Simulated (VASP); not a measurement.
Here is a VASP 6.6.1 calculation.

Contents of INCAR:

```
SYSTEM = HfOs
PREC = Accurate
ENCUT = 520
EDIFF = 1E-6
ISMEAR = -1
SIGMA = 0.05
LREAL = .False.
LASPH = .True.
NELM = 80
ALGO = Normal
ISIF = 2
LWAVE = .False.
LCHARG = .False.
GGA = PS
NBANDS = 16
```

Contents of KPOINTS:

```
Automatic mesh
0
Gamma
  9 9 9
  0 0 0
```

Contents of POSCAR:

```
HfOs
1.0
    3.2390000000      0.0000000000      0.0000000000
    0.0000000000      3.2390000000      0.0000000000
    0.0000000000      0.0000000000      3.2390000000
Hf Os
1 1
Direct
    0.0000000000      0.0000000000      0.0000000000
    0.5000000000      0.5000000000      0.5000000000
```

Potentials or basis: VASP PAW PBE potentials, release 64 (Hf_pv, Os).

Launch:

```bash
$ cat potpaw_PBE.64/Hf_pv/POTCAR potpaw_PBE.64/Os/POTCAR > POTCAR
$ mpirun -np 1 vasp_std > vasp.out
```

(1) Estimate the band gap on the k mesh.

(2) Estimate the pressure.

## Answers

(1) zero (bands 9 and 10 overlap by 0.65 eV).

(2) -3.8 GPa.

Caveat: the cell stands under tension; the PAW data sets were made with another functional, which shifts forces and pressure a little; spin-orbit coupling is left out, which moves the levels of the heavy elements.

Time and hardware: the PBEsol single point behind this (2 atoms in its input) took 6.8 s (wall time) on one MPI rank of Intel Xeon Platinum 8488C (Sapphire Rapids). The host was shared with other jobs, which can slow a run.
